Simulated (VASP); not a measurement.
# ZnNi (Pm-3m) in VASP: electric field gradients with PBE

Aim: the electric field gradients of ZnNi with PBE.

Program: VASP 6.6.1. These are calculated values, not measurements. Logs are shortened: lines on timing, memory, paths and dates and some standing lists are left out, and cuts for length are marked.

### 1 The undisturbed crystal

The structure is cubic, space group Pm-3m (No. 221). Conventional cell: a = 2.908 Å, b = 2.908 Å, c = 2.908 Å, α = 90.00°, β = 90.00°, γ = 90.00°. Around Zn (site symmetry m-3m) lie 8 Ni at 2.52 Å. Around Ni (site symmetry m-3m) lie 8 Zn at 2.52 Å.

### 2 Electric field gradients, PBE, collinear spin, typed start (volume scaled by 1.025, PAW files)

File INCAR:

```
ALGO     = Normal         # electronic algorithm
EDIFF    = 1E-8           # SCF threshold, eV
ENCUT    = 520            # plane-wave cutoff, eV
GGA      = PE             # functional
ISIF     = 2              # what is computed and relaxed
ISMEAR   = -1             # smearing method
ISPIN    = 2              # spin polarisation
LASPH    = T              # aspherical terms in the spheres
LCHARG   = F              # write CHGCAR
LEFG     = T            
LMAXMIX  = 4              # l up to which the mixer works
LORBIT   = 11             # projections on sites
LREAL    = F              # projectors in reciprocal space
LWAVE    = F              # write WAVECAR
MAGMOM   = 0 1.5          # initial moments
NBANDS   = 22             # bands
NELM     = 150            # most SCF steps
PREC     = Accurate       # precision mode
SIGMA    = 0.08           # smearing width, eV
```

File KPOINTS:

```
k-points
0
Gamma
  13 13 13
```

File POSCAR:

```
ZnNi
1.0
    2.9323366272      0.0000000000      0.0000000000
    0.0000000000      2.9323366272      0.0000000000
    0.0000000000      0.0000000000      2.9323366272
Zn Ni
1 1
Direct
    0.5000000000      0.5000000000      0.5000000000
    0.0000000000      0.0000000000      0.0000000000
```

Potentials or basis: VASP PAW PBE potentials, release 64 (Zn, Ni).

Launch:

```bash
> cat potpaw_PBE.64/Zn/POTCAR potpaw_PBE.64/Ni/POTCAR > POTCAR
> mpirun -np 1 vasp_std > vasp.out
```

OUTCAR:

```text
EDIFF = 1E-8
   ENCUT = 520
   GGA = PE
   ISIF = 2
   ISMEAR = -1
   ISPIN = 2
   LASPH = T
   LORBIT = 11
   LREAL = F
   NELM = 150
   PREC = Accurate

 ion  position               nearest neighbor table
   1  0.500  0.500  0.500-   2 2.54   2 2.54   2 2.54   2 2.54   2 2.54   2 2.54   2 2.54   2 2.54

   2  0.000  0.000  0.000-   1 2.54   1 2.54   1 2.54   1 2.54   1 2.54   1 2.54   1 2.54   1 2.54

  LATTYP: Found a simple cubic cell.
 ALAT       =     2.9323366272

  Lattice vectors:

 A1 = (   2.9323366272,   0.0000000000,   0.0000000000)
 A2 = (   0.0000000000,   2.9323366272,   0.0000000000)
 A3 = (   0.0000000000,   0.0000000000,   2.9323366272)

Analysis of symmetry for initial positions (statically):
=====================================================================
 Subroutine PRICEL returns:
 Original cell was already a primitive cell.

 Routine SETGRP: Setting up the symmetry group for a
 simple cubic supercell.

 Subroutine GETGRP returns: Found 48 space group operations
 (whereof 48 operations were pure point group operations)
 out of a pool of 48 trial point group operations.

The static configuration has the point symmetry O_h .

Analysis of symmetry for dynamics (positions and initial velocities):
=====================================================================
 Subroutine PRICEL returns:
 Original cell was already a primitive cell.

 Routine SETGRP: Setting up the symmetry group for a
 simple cubic supercell.

 Subroutine GETGRP returns: Found 48 space group operations
 (whereof 48 operations were pure point group operations)
 out of a pool of 48 trial point group operations.

The dynamic configuration has the point symmetry O_h .

Analysis of structural, dynamic, and magnetic symmetry:
=====================================================================
 Subroutine PRICEL returns:
 Original cell was already a primitive cell.

 Routine SETGRP: Setting up the symmetry group for a
 simple cubic supercell.

 Subroutine GETGRP returns: Found 48 space group operations
 (whereof 48 operations were pure point group operations)
 out of a pool of 48 trial point group operations.

[... 157 lines left out ...]

 spin component 1

 k-point     1 :       0.0000    0.0000    0.0000
  band No.  band energies     occupation
      1      -4.0742      1.00000
      2      -1.7641      1.00000
      3      -1.7641      1.00000
      4      -1.0587      1.00000
      5      -1.0587      1.00000
      6      -1.0587      1.00000
[... 589 lines left out ...]
     21      29.7768      0.00000
     22      30.1551      0.00000

 [... further k-points ...]

 spin component 2

 k-point     1 :       0.0000    0.0000    0.0000
  band No.  band energies     occupation
      1      -4.0742      1.00000
      2      -1.7641      1.00000
      3      -1.7641      1.00000
      4      -1.0587      1.00000
      5      -1.0587      1.00000
      6      -1.0587      1.00000
[... 589 lines left out ...]
     21      29.7768      0.00000
     22      30.1551      0.00000

 [... further k-points ...]
[... 5 lines left out ...]
  --------------------------------------------------------------------------------------
  -------------------------------------------------------------------------------------
  Total       -0.8144186     -0.8144186     -0.8144186     -0.0000000     -0.0000000      0.0000000
  in kB      -51.7507658    -51.7507658    -51.7507658     -0.0000000     -0.0000000      0.0000000
  external PRESSURE =     -51.7507658 kB  Pullay stress =       0.0000000 kB

 VOLUME and BASIS-vectors are now :
 -----------------------------------------------------------------------------
  energy-cutoff  :      520.00
  volume of cell :       25.21
      direct lattice vectors                 reciprocal lattice vectors
     2.932336627  0.000000000  0.000000000     0.341024966  0.000000000  0.000000000
     0.000000000  2.932336627  0.000000000     0.000000000  0.341024966  0.000000000
     0.000000000  0.000000000  2.932336627     0.000000000  0.000000000  0.341024966

 POSITION                                       TOTAL-FORCE (eV/Angst)
 -----------------------------------------------------------------------------------
      1.46617      1.46617      1.46617         0.000000      0.000000      0.000000
      0.00000      0.00000      0.00000         0.000000      0.000000      0.000000
 -----------------------------------------------------------------------------------
    total drift:                                0.000000      0.000000     -0.000000

  FREE ENERGIE OF THE ION-ELECTRON SYSTEM (eV)
  ---------------------------------------------------
  free  energy   TOTEN  =        -7.0569655959 eV

  energy  without entropy=       -7.0318127665  energy(sigma->0) =       -7.04438918

 Electric field gradients (V/A^2)
---------------------------------------------------------------------
 ion       V_xx      V_yy      V_zz      V_xy      V_xz      V_yz
---------------------------------------------------------------------
   1      -0.000     0.000     0.000    -0.000    -0.000     0.000
   2      -0.000    -0.000    -0.000     0.000    -0.000    -0.000
---------------------------------------------------------------------

 Electric field gradients after diagonalization (V/A^2)
 (convention: |V_zz| > |V_xx| > |V_yy|)
----------------------------------------------------------------------
 ion       V_xx      V_yy      V_zz     asymmetry (V_yy - V_xx)/ V_zz
----------------------------------------------------------------------
   1      -0.000     0.000     0.000       0.304
   2      -0.000    -0.000    -0.000      -0.122
----------------------------------------------------------------------

           NMR quadrupolar parameters

 Cq : quadrupolar parameter    Cq=e*Q*V_zz/h
 eta: asymmetry parameters     (V_yy - V_xx)/ V_zz
 Q  : nuclear electric quadrupole moment in mb (millibarn)
----------------------------------------------------------------------
 ion       Cq(MHz)       eta       Q (mb)
----------------------------------------------------------------------
   1       0.000       0.304       1.000
   2      -0.000      -0.122       1.000
----------------------------------------------------------------------

 total charge

# of ion       s       p       d       tot
------------------------------------------
    1        0.592   0.516   9.742  10.850
    2        0.405   0.387   8.419   9.211
--------------------------------------------------
tot          0.997   0.903  18.161  20.061

 magnetization (x)

# of ion       s       p       d       tot
------------------------------------------
    1        0.000   0.000   0.000   0.000
    2       -0.000   0.000  -0.000  -0.000
--------------------------------------------------
tot         -0.000   0.000  -0.000  -0.000
```

stdout:

```text
POSCAR found type information on POSCAR ZnNi
 POSCAR found :  2 types and       2 ions
 scaLAPACK will be used
 LDA part: xc-table for (Slater+PW92), standard interpolation
 POSCAR, INCAR and KPOINTS ok, starting setup
 FFT: planning ... GRIDC
 FFT: planning ... GRID_SOFT
 FFT: planning ... GRID
 WAVECAR not read
 entering main loop
ion   1

ion   2
```

Run time: 45 s. Hardware: 1 thread of Intel Xeon Platinum 8488C (Sapphire Rapids), shared host; peak memory 0.19 GiB.

What came out:

```
Free energy                                           : -7.0570 eV
Pressure                                              : -5.2 GPa
Band gap on the k mesh                                : none (metal or under the smearing width)
Net moment                                            : 0.00 μB per cell
Valence electrons inside the program's atomic spheres : Zn 10.85; Ni 9.21
```

Electric field gradients, principal values (V/Å²):
| atom | Vxx | Vyy | Vzz |
| --- | --- | --- | --- |
| 1 Zn | 0.000 | 0.000 | 0.000 |
| 2 Ni | 0.000 | 0.000 | 0.000 |

Caveat: the starting moments collapsed, and a magnetic state may lie lower.
